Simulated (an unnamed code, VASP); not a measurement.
# HgSe: VASP beside the unnamed code

Wanted: the spread between two codes on one cell, functional and k mesh. The cell comes out of the VASP series on this material, whose earlier steps may have relaxed, scaled or displaced it; both programs get it as it stands.

Method: plane waves, with VASP 6.6.1 beside it; band structure at PBEsol, spin-orbit coupling, in the unnamed code.

### 1. The structure

It takes space group F-43m (No. 216, cubic). The conventional cell has a = 6.078 Å, b = 6.078 Å, c = 6.078 Å, α = 90.00°, β = 90.00°, γ = 90.00°. Nearest to Hg lie 4 Se at 2.63 Å. Nearest to Se lie 4 Hg at 2.63 Å. Farther neighbours and most contacts between anions are not listed.

As a file:

```
Hg Se
1.0
     0.00000    3.03900    3.03900
     3.03900    0.00000    3.03900
     3.03900    3.03900    0.00000
Hg Se
1 1
Cartesian
  0.0000 0.0000 0.0000
  1.5195 1.5195 1.5195
```

### 2. VASP: band structure, PBEsol, spin-orbit coupling

Levels along a path test the potential and the projectors away from the mesh points.

Lines of VASP's logs that name or quote its potential files are left out.

The input, INCAR:

```
SYSTEM = HgSe
PREC = Accurate
ENCUT = 400
EDIFF = 1E-06
NELM = 100
ISMEAR = 0
SIGMA = 0.02
LREAL = .FALSE.
ALGO = Normal
GGA = PS
LNONCOLLINEAR = .TRUE.
MAGMOM = 0 0 0 0 0 0
NBANDS = 30
GGA_COMPAT = .FALSE.
LASPH = .TRUE.
LSORBIT = .TRUE.
LORBIT = 11
LWAVE = .FALSE.
LCHARG = .FALSE.
KPAR = 4
ISIF = 2
```

The input, POSCAR:

```
HgSe
1.0
    0.0000000000      3.0390000000      3.0390000000
    3.0390000000      0.0000000000      3.0390000000
    3.0390000000      3.0390000000      0.0000000000
Hg Se
1 1
Direct
    0.0000000000      0.0000000000      0.0000000000
    0.2500000000      0.2500000000      0.2500000000
```

The input, KPOINTS:

```
Automatic mesh
0
Gamma
8 8 8
0 0 0
```

The input, KPOINTS_OPT:

```
Line mode
16
Line-mode
Reciprocal
  0.00000000   0.00000000   0.00000000 GAMMA
  0.50000000   0.00000000   0.50000000 X

  0.50000000   0.00000000   0.50000000 X
  0.50000000   0.25000000   0.75000000 W

  0.50000000   0.25000000   0.75000000 W
  0.37500000   0.37500000   0.75000000 K

  0.37500000   0.37500000   0.75000000 K
  0.00000000   0.00000000   0.00000000 GAMMA

  0.00000000   0.00000000   0.00000000 GAMMA
  0.50000000   0.50000000   0.50000000 L

  0.50000000   0.50000000   0.50000000 L
  0.62500000   0.25000000   0.62500000 U

  0.62500000   0.25000000   0.62500000 U
  0.50000000   0.25000000   0.75000000 W

  0.50000000   0.25000000   0.75000000 W
  0.50000000   0.50000000   0.50000000 L

  0.50000000   0.50000000   0.50000000 L
  0.37500000   0.37500000   0.75000000 K

  0.62500000   0.25000000   0.62500000 U
  0.50000000   0.00000000   0.50000000 X
```

PAW data sets: Hg and Se (PBE family, release 64).

On the command line:

```console
$ mpirun -np 4 vasp_ncl
```

Numbers of over 12 decimals in the logs are rounded to 6 here.

Output:

```text
[banner, memory and clock lines left out]
running    4 mpi-ranks, on    1 nodes
 distrk:  each k-point on    1 cores,    4 groups
 distr:  one band on    1 cores,    1 groups

 POSCAR found type information on POSCAR HgSe
 POSCAR found :  2 types and       2 ions
|                                                                             |
|               ----> ADVICE to this user running VASP <----                  |
|                                                                             |
|     You enforced a specific xc type in the INCAR file but a different       |
|     [... a line on the potential file left out ...]
|     I HOPE YOU KNOW WHAT YOU ARE DOING!                                     |
|                                                                             |

 LDA part: xc-table for (Slater+PW92), standard interpolation
 POSCAR, INCAR and KPOINTS ok, starting setup
 FFT: planning ... GRIDC
 FFT: planning ... GRID_SOFT
 FFT: planning ... GRID
 WAVECAR not read
 entering main loop
       N       E                     dE             d eps       ncg     rms          rms(c)
DAV:   1     0.105487433600E+03    0.10549E+03   -0.71532E+03  2604   0.871E+02
DAV:   2    -0.282215601000E+00   -0.10577E+03   -0.10055E+03  2904   0.245E+02
DAV:   3    -0.538730648845E+01   -0.51051E+01   -0.50686E+01  3034   0.538E+01
DAV:   4    -0.541850527219E+01   -0.31199E-01   -0.31191E-01  2886   0.424E+00
DAV:   5    -0.541866840449E+01   -0.16313E-03   -0.16313E-03  3032   0.285E-01    0.968E+00
DAV:   6    -0.512031336579E+01    0.29836E+00   -0.46439E-01  3312   0.111E+01    0.721E+00
DAV:   7    -0.511122845569E+01    0.90849E-02   -0.18115E-01  2910   0.313E+00    0.299E+00
DAV:   8    -0.510830457253E+01    0.29239E-02   -0.24395E-02  2826   0.209E+00    0.861E-01
DAV:   9    -0.510807614754E+01    0.22842E-03   -0.11712E-03  3000   0.380E-01    0.141E-01
DAV:  10    -0.510798533567E+01    0.90812E-04   -0.78378E-04  2818   0.413E-01    0.462E-02
DAV:  11    -0.510797528760E+01    0.10048E-04   -0.10655E-04  2892   0.152E-01    0.247E-02
DAV:  12    -0.510798041440E+01   -0.51268E-05   -0.28676E-05  2844   0.605E-02    0.222E-02
DAV:  13    -0.510797917522E+01    0.12392E-05   -0.38374E-06  2904   0.271E-02    0.718E-03
DAV:  14    -0.510797909087E+01    0.84351E-07   -0.58923E-07  1968   0.544E-03
   1 F= -.51079791E+01 E0= -.51079571E+01  d E =-.440773E-04  mag=     0.0000    -0.0000    -0.0000
 Start KPOINTS_OPT (optional k-point list driver)
k-point batch [1-43\160]
       N       E                     dE             ncg
DAV:   1     0.129496972460E+04   -0.16354E+05     2588
DAV:   2    -0.325009170600E+04   -0.45451E+04     2928
DAV:   3    -0.345010756652E+04   -0.20002E+03     3128
DAV:   4    -0.345123589092E+04   -0.11283E+01     2952
DAV:   5    -0.345124193143E+04   -0.60405E-02     2994
DAV:   6    -0.345124199476E+04   -0.63330E-04     3038
DAV:   7    -0.345124199567E+04   -0.90937E-06     2364
[...]
k-point batch [130-160\160]
       N       E                     dE             ncg
DAV:   1     0.629538130277E+04   -0.14504E+05     1868
DAV:   2     0.303833061103E+04   -0.32571E+04     2132
DAV:   3     0.289322741813E+04   -0.14510E+03     2200
DAV:   4     0.289240212177E+04   -0.82530E+00     2130
DAV:   5     0.289239803808E+04   -0.40837E-02     2180
DAV:   6     0.289239800129E+04   -0.36787E-04     2166
DAV:   7     0.289239800087E+04   -0.41965E-06     1730
```

From OUTCAR (step 2):

```text
ion  position               nearest neighbor table
   1  0.000  0.000  0.000-   2 2.63   2 2.63   2 2.63   2 2.63
   2  0.250  0.250  0.250-   1 2.63   1 2.63   1 2.63   1 2.63

  LATTYP: Found a face centered cubic cell.
 ALAT       =     6.0780000000

 Subroutine GETGRP returns: Found 24 space group operations
 (whereof 24 operations were pure point group operations)

The static configuration has the point symmetry T_d .

 Found     43 irreducible k-points:

   k-points           NKPTS =     43   k-points in BZ     NKDIM =     43   number of bands    NBANDS=     30

   dimension x,y,z NGX =    28 NGY =   28 NGZ =   28
   dimension x,y,z NGXF=    56 NGYF=   56 NGZF=   56

   ENCUT  =  400.0 eV  29.40 Ry    5.42 a.u.   7.01  7.01  7.01*2*pi/ulx,y,z

   NELECT =      18.0000    total number of electrons

 k-points in reciprocal lattice and weights: Automatic mesh
   0.00000000  0.00000000  0.00000000       0.002
   0.12500000  0.00000000  0.00000000       0.008
  -0.12500000  0.00000000  0.00000000       0.008
   0.25000000  0.00000000  0.00000000       0.008
  -0.25000000  0.00000000  0.00000000       0.008
   0.37500000  0.00000000  0.00000000       0.008
  -0.37500000  0.00000000  0.00000000       0.008
   0.50000000  0.00000000  0.00000000       0.008
   0.12500000  0.12500000  0.00000000       0.012
[...]
-0.37500000  0.50000000  0.12500000       0.023
  -0.25000000  0.50000000  0.25000000       0.012

 average (electrostatic) potential at core
       1 -41.2010       2 -56.4927

 E-fermi :   1.7090

 k-point     1 :       0.0000    0.0000    0.0000
  band No.  band energies     occupation
    ...
     12      -4.3990      1.00000
     13       0.5977      1.00000
     14       0.5977      1.00000
     15       1.4886      1.00000
     16       1.4886      1.00000
     17       1.7090      0.50000
     18       1.7090      0.50000
     19       1.7090      0.50000
     20       1.7090      0.50000
     21       6.1305      0.00000
    ...

 k-point     2 :       0.1250    0.0000    0.0000
  band No.  band energies     occupation
    ...
     14      -0.2621      1.00000
     15       1.3800      1.00000
     16       1.3800      1.00000
     17       1.5007      1.00000
     18       1.5975      1.00000
     19       2.2047      0.00000
     20       2.2047      0.00000
     21       6.2429      0.00000
     22       6.2429      0.00000
     23       7.1992      0.00000
    ...

 k-point     3 :      -0.1250    0.0000    0.0000
  band No.  band energies     occupation
    ...
     14      -0.2621      1.00000
     15       1.3800      1.00000
     16       1.3800      1.00000
     17       1.5007      1.00000
     18       1.5975      1.00000
     19       2.2047      0.00000
     20       2.2047      0.00000
     21       6.2429      0.00000
     22       6.2429      0.00000
     23       7.1992      0.00000
    ...

  Total        0.4956901      0.4956901      0.4956901      0.0000000      0.0000000     -0.0000000
  in kB       14.1481193     14.1481193     14.1481193      0.0000000      0.0000000     -0.0000000
  external PRESSURE =      14.1481193 kB  Pullay stress =       0.0000000 kB

  energy-cutoff  :      400.00
  volume of cell :       56.13
      direct lattice vectors                 reciprocal lattice vectors
     0.000000000  3.039000000  3.039000000    -0.164527805  0.164527805  0.164527805
     3.039000000  0.000000000  3.039000000     0.164527805 -0.164527805  0.164527805
     3.039000000  3.039000000  0.000000000     0.164527805  0.164527805 -0.164527805

 POSITION                                       TOTAL-FORCE (eV/Angst)
 -----------------------------------------------------------------------------------
      0.00000      0.00000      0.00000         0.000000      0.000000      0.000000
      1.51950      1.51950      1.51950        -0.000000     -0.000000     -0.000000
 -----------------------------------------------------------------------------------
    total drift:                               -0.000000     -0.000000     -0.000000

  FREE ENERGIE OF THE ION-ELECTRON SYSTEM (eV)
  ---------------------------------------------------
  free  energy   TOTEN  =        -5.1079790909 eV

  energy  without entropy=       -5.1079350136  energy(sigma->0) =       -5.10795705

 Spin-Orbit-Coupling matrix elements
 Ion:    1  E_soc:     -0.5823838
 Ion:    2  E_soc:     -0.0464305

 total charge
# of ion       s       p       d       tot
------------------------------------------
    1        0.714   0.430   9.381  10.525
    2        1.464   2.292   0.038   3.794
--------------------------------------------------
tot          2.179   2.721   9.418  14.318

 magnetization (x)
# of ion       s       p       d       tot
------------------------------------------
    1       -0.000   0.000  -0.000   0.000
    2        0.000   0.000   0.000   0.000
--------------------------------------------------
tot          0.000   0.000  -0.000   0.000

 magnetization (y)
# of ion       s       p       d       tot
------------------------------------------
    1       -0.000   0.000   0.000   0.000
    2       -0.000  -0.000   0.000  -0.000
--------------------------------------------------
tot         -0.000  -0.000   0.000  -0.000

 magnetization (z)
# of ion       s       p       d       tot
------------------------------------------
    1       -0.000  -0.000  -0.000  -0.000
    2       -0.000   0.000  -0.000   0.000
--------------------------------------------------
tot         -0.000   0.000  -0.000  -0.000

[... 3 further parts left out ...]
```

The run ends at a pressure of 1.41 GPa.

### 3. The unnamed code: band structure, PBEsol, spin-orbit coupling

The unnamed code runs on its fully relativistic PAW (standard-fr) files.

The same cell, functional, mesh and smearing now go to the unnamed code, which takes its cutoff from its data sets.

The input, input.yaml:

```yaml
crystal:
  lattice:
    - [0.0, 3.039, 3.039]
    - [3.039, 0.0, 3.039]
    - [3.039, 3.039, 0.0]
  atoms:
    - { symbol: Hg, position: [0.0, 0.0, 0.0] }
    - { symbol: Se, position: [0.25, 0.25, 0.25] }
hamiltonian:
  xc: pbesol
  pseudopotentials: { kind: paw_fr }
magnetization:
  noncollinear: true
  spin_orbit: true
kpoints:
  mp_grid: { grid: [8, 8, 8] }
  band_path:
    path:
      - [0.0, 0.0, 0.0]
      - [0.16667, 0.0, 0.16667]
      - [0.33333, 0.0, 0.33333]
      - [0.5, 0.0, 0.5]
      - [0.5, 0.08333, 0.58333]
      - [0.5, 0.18333, 0.68333]
      - [0.5, 0.25, 0.75]
      - [0.45, 0.3, 0.75]
      - [0.40833, 0.34167, 0.75]
      - [0.35, 0.35, 0.7]
      - [0.225, 0.225, 0.45]
      - [0.075, 0.075, 0.15]
      - [0.03333, 0.03333, 0.03333]
      - [0.23333, 0.23333, 0.23333]
      - [0.4, 0.4, 0.4]
      - [0.51667, 0.46667, 0.51667]
      - [0.55833, 0.38333, 0.55833]
      - [0.60833, 0.28333, 0.60833]
      - [0.60833, 0.25, 0.64167]
      - [0.55833, 0.25, 0.69167]
      - [0.51667, 0.25, 0.73333]
      - [0.5, 0.3, 0.7]
      - [0.5, 0.38333, 0.61667]
      - [0.5, 0.48333, 0.51667]
      - [0.475, 0.475, 0.55]
      - [0.425, 0.425, 0.65]
      - [0.38333, 0.38333, 0.73333]
      - [0.59167, 0.18333, 0.59167]
      - [0.55, 0.1, 0.55]
      - [0.5, 0.0, 0.5]
    npoints: 1
scf:
  occupations: { method: gaussian, width: 0.02 }
  n_extra_bands: 14
output:
  forces: true
  stress: true
  eigenvalues: true
```

On the command line:

```console
$ dft run input.yaml --threads 2 --pin off --max-ram 4608MiB --backend cpu --events-out ev --progress --plain --runs-dir out
```

Output:

```text
scf.n_extra_bands = 14 over 36 filled bands (N_el = 36.0): the run solves 50 bands
Engine: dft, aarch64-unknown-linux-gnu
Pseudopotentials: kind: paw_fr
Pseudopotential: Hg, paw_fr, valence charge 20, recommended cutoff 420 eV (normal), Hg.paw#standard-fr
Pseudopotential: Se, paw_fr, valence charge 16, recommended cutoff 420 eV (normal), Se.paw#standard-fr
Functional definition: PBEsol
  exchange = pbesol_x
  correlation = pbesol_c
non-collinear run that drives no moment, with spin-orbit: no starting moment large enough to seed its density (crystal.atoms[].spin), no starting occupations that ask for one, no magnetisation constraint and no magnetic field, so the semilocal B_xc is pinned to zero
Crystal: 2 atoms, lattice volume = 56.133 Å³
Basis set: ecut = 420 eV, 1067 PW (Γ), exchange–correlation on 60×60×60 points (8 copies of the dense FFT grid, shifted against one another)
Bands: 50, of which v1, the nominal top of the filled ones, is band 36 counted from 1 (35 counted from 0)
Symmetry: 24 space group operations + 24 with time reversal
Magnetic group: BNS 216.75 (UNI 1577), of the structure as read, at distance tolerance 3.8e-5 Å
k-points: 29 of 512 (time reversal used)
Projection manifold: j_resolved (fully-relativistic pseudo-atomic orbitals)
Non-local potential: Hg, projectors of the file, l = 0: 3, l = 1: 4, l = 2: 4, l = 3: 2
Non-local potential: Se, projectors of the file, l = 0: 2, l = 1: 4, l = 2: 6, l = 3: 2
PAW form: soft (Blöchl's): semilocal exchange-correlation on the pseudo side does not see the compensation charge
PAW frozen core: Hg, regenerated for the run's functional, and the local potential with it (the file was generated under x = pbe(κ = 0.804, μ = 0.219515), c = pbe(β = 0.066725))
PAW frozen core: Se, regenerated for the run's functional, and the local potential with it (the file was generated under x = pbe(κ = 0.804, μ = 0.219515), c = pbe(β = 0.066725))
PAW one-centre angular grid: Hg, 590 points (default); XC on 64 Gauss nodes
PAW one-centre angular grid: Se, 590 points (default); XC on 96 Gauss nodes
Initial density: superposition of atomic densities (chi_scale 0.1, normalization cell, long waves kept (reshape's long-wave potential 0.00 eV rms))
Initial wavefunctions: pseudopotential atomic-orbital guess
Functional: x = pbesol(κ = 0.804, μ = 0.123457), c = pbesol(β = 0.046)
SCF iter   1: F=—  HF=-19132.816160 eV  |F-HF|=—  |Δ(HF+E_count)|=         —  Δρ=2.92e-2  dr2=4.29e-1  dr2_m=0.00e0 (ungated)  ethr=3.10e-3  |M|=0.00e0 ∫|m|=0.00e0 μB  |m|>n=0.0e0 m-floor=0.0e0 τ_xc=0.0e0  β_m=0.30  ⟨swp⟩=7.2  Hψ=6622  notcnv=0  defer=52
preconditioner: auto → none  [metal: Δε(μ)=0.000 eV  Ē_g=13.840 eV  σ=0.020 eV  W_gap=0.00  n_scr=14 (ndim 8)  ℏωp=21.0 eV  f_vac=0.177  D(μ)=0.22/eV (n_scr^D=0)  sad-step TF]
SCF iter   2: F=—  HF=-19132.727973 eV  |F-HF|=—  |Δ(HF+E_count)|=   8.82e-2  Δρ=2.08e-2  dr2=2.06e-1  dr2_m=0.00e0 (ungated)  ethr=1.19e-3  |M|=0.00e0 ∫|m|=0.00e0 μB  |m|>n=0.0e0 m-floor=0.0e0 τ_xc=0.0e0  β_m=0.62  ⟨swp⟩=2.0  Hψ=1870  notcnv=0  defer=212
SCF iter   3: F=—  HF=-19132.655539 eV  |F-HF|=—  |Δ(HF+E_count)|=   7.24e-2  Δρ=3.46e-3  dr2=4.09e-3  dr2_m=0.00e0 (ungated)  ethr=5.73e-4  |M|=0.00e0 ∫|m|=0.00e0 μB  |m|>n=0.0e0 m-floor=0.0e0 τ_xc=0.0e0  β_m=0.63  ⟨swp⟩=2.7  Hψ=1985  notcnv=0  defer=214
SCF iter   4: F=—  HF=-19132.653893 eV  |F-HF|=—  |Δ(HF+E_count)|=   1.65e-3  Δρ=6.69e-4  dr2=1.47e-4  dr2_m=0.00e0 (ungated)  ethr=1.14e-5  |M|=0.00e0 ∫|m|=0.00e0 μB  |m|>n=0.0e0 m-floor=0.0e0 τ_xc=0.0e0  β_m=0.68  ⟨swp⟩=2.0  Hψ=2338  notcnv=0  defer=214
SCF iter   5: F=—  HF=-19132.653855 eV  |F-HF|=—  |Δ(HF+E_count)|=   3.88e-5  Δρ=2.37e-4  dr2=2.99e-5  dr2_m=0.00e0 (ungated)  ethr=4.09e-7  |M|=0.00e0 ∫|m|=0.00e0 μB  |m|>n=0.0e0 m-floor=0.0e0 τ_xc=0.0e0  β_m=0.63  ⟨swp⟩=2.0  Hψ=2410  notcnv=0  defer=214
SCF iter   6: F=—  HF=-19132.653842 eV  |F-HF|=—  |Δ(HF+E_count)|=   1.29e-5  Δρ=4.42e-5  dr2=1.07e-6  dr2_m=0.00e0 (ungated)  ethr=8.30e-8  |M|=0.00e0 ∫|m|=0.00e0 μB  |m|>n=0.0e0 m-floor=0.0e0 τ_xc=0.0e0  β_m=0.66  ⟨swp⟩=2.0  Hψ=2050  notcnv=0  defer=214
SCF iter   7: F=-19132.653842 eV  HF=-19132.653842 eV  |F-HF|=1.68e-8  |Δ(HF+E_count)|=   1.54e-7  Δρ=1.18e-5  dr2=4.85e-8  dr2_m=0.00e0 (ungated)  ethr=2.78e-10  |M|=0.00e0 ∫|m|=0.00e0 μB  |m|>n=0.0e0 m-floor=0.0e0 τ_xc=0.0e0  ⟨swp⟩=10.4  Hψ=7126  notcnv=0
SCF 1 converged in 7 iterations: F = -19132.653842 eV  dr2 = 4.85e-8
  greatest PAW one-centre occupation: 1.000 electrons in one spin orbital (limit 2), on the Hg atom at site 0 (counted from 0), in its partial waves of l = 0
NSCF: frozen V_eff on 30 k-points
SCF converged after 7 iterations
Magnetization: |M| = 0.0000 μB,  M = (+0.0000, +0.0000, +0.0000) μB
Absolute magnetization: 0.0000 μB (∫|m|)
  site 0: m = (+0.0000, +0.0000, +0.0000) μB, |m| = 0.0000 μB  (R = 1.09 Å)
  site 1: m = (+0.0000, +0.0000, +0.0000) μB, |m| = 0.0000 μB  (R = 1.09 Å)
Free energy (F): -19132.653842 eV
Harris-Foulkes:  -19132.653842 eV  (|F-HF|=1.68e-8)
Internal energy: -19132.653798 eV  (E = F + TS)
E sigma→0 (E₀):  -19132.653820 eV
Entropy (-TS):   -0.000044 eV (-0.022 meV/atom)
Fermi energy:    8.843602 eV
--- Per-component energies (eV) ---
  E_band       = -882.876011
  E_kinetic    = 722.248226
  E_local      = -5772.952351  (includes V_loc(G=0)·N_el)
  E_nonlocal   = -530.756586
  E_hartree    = 2638.300223
  E_xc         = -322.154990
  E_vxc        = -359.672445  (∫ρ·V_xc dr)
  E_paw        = -11697.918941  (= ΣΔE_a)
  E_vpaw       = -218.345660  (= ΣTr[D̂ρ^β])
  E_aug_tail   = 0.000259  (compensation charges beyond the density's cutoff)
  E_ewald      = -4170.766268
  E_core_change = 1.346630  (= ΣΔE_core)
  E_smearing   = -0.000044  (= −TS)
  E_closure    = -0.000000  (closes the sum)
  Σ components = -19132.653842   (vs F -19132.653842, Δ=0.00e0)
--- Forces (eV/Å), atoms counted from 1 ---
  atom   1  Hg     0.00000000     0.00000000    -0.00000000
  atom   2  Se    -0.00000000    -0.00000000     0.00000000
  max |Σ_I F_I| component: 3.24e-17 eV/Å
--- Stress (GPa, compression-positive) ---
        0.897991      -0.000000       0.000000
        0.000000       0.897991       0.000000
        0.000000       0.000000       0.897991
  P = ⅓ Tr σ = 0.8980 GPa (8.980 kbar)
--- Band table (eV; the first three rows and the last of 29) ---
  k-point 0: bands = [... 32 lower, 8.6104, 8.6104, 8.8436, 8.8436, 8.8436, 8.8436, 13.1517, 13.1517, ... 10 higher]
  k-point 1: bands = [... 32 lower, 8.5034, 8.5034, 8.6350, 8.7337, 9.3328, 9.3328, 13.2837, 13.2837, ... 10 higher]
  k-point 2: bands = [... 32 lower, 8.1361, 8.1361, 8.2576, 8.3950, 9.7437, 9.7437, 13.7788, 13.7788, ... 10 higher]
  k-point 28: bands = [... 32 lower, 5.7880, 6.0776, 6.2440, 6.3862, 12.2579, 12.4573, 13.7222, 13.8169, ... 10 higher]
```

Wall time 18 s (2 threads of Arm Neoverse V2, shared host); peak memory 0.55 GiB.

The column dr2 measures how far the density is from self-consistency, as an energy; F and HF (Harris–Foulkes) agree once it is small.

### 4. Differences

Known differences besides the PAW data sets themselves: spin-orbit coupling enters by fully relativistic files in the unnamed code and inside the spheres in VASP; the data sets hold 36 valence electrons in the unnamed code (fully relativistic PAW (standard-fr) files) and 18 in VASP; the cutoff is 420 eV in the unnamed code and 400 eV in VASP; the unnamed code makes its cores anew for this functional, VASP keeps those of its PBE data sets. Total energies have different zeros and are not compared.

The two programs side by side:

| quantity | unnamed code | VASP | difference |
| --- | --- | --- | --- |
| pressure (GPa) | 0.90 | 1.41 | -0.52 |

Levels from 3 eV below to 2 eV above the Fermi level differ by 8 meV r.m.s. and 22 meV at most; each VASP level is matched to the nearest of the unnamed code, which flatters the figure a little.

### 5. Results

| Property | Result |
| --- | --- |
| r.m.s. difference of levels near the Fermi level (band structure, PBEsol, spin-orbit coupling) | 8.4 meV |
| difference in pressure (band structure, PBEsol, spin-orbit coupling) | -0.52 GPa |

What this shows: The difference in pressure is -0.52 GPa (band structure, PBEsol, spin-orbit coupling), within the 1 GPa picked in this series as the mark of a large difference. 1 further run on this material is not shown. Differences of this kind measure data sets and numerical settings, not the functional's error against experiment.

[Lines on the potential files, build, host, timing and source positions are cut from VASP's logs without a mark.]

[Logs are printed without paths, hosts, clocks, repeated set-up lines and the standing remarks that a program may print on its own settings, such as how far it seeks lower states.]

[Hosts, paths, dates, database ids (printed as entryN), source tags and the programs' standing remarks are cut or masked in the printed files.]
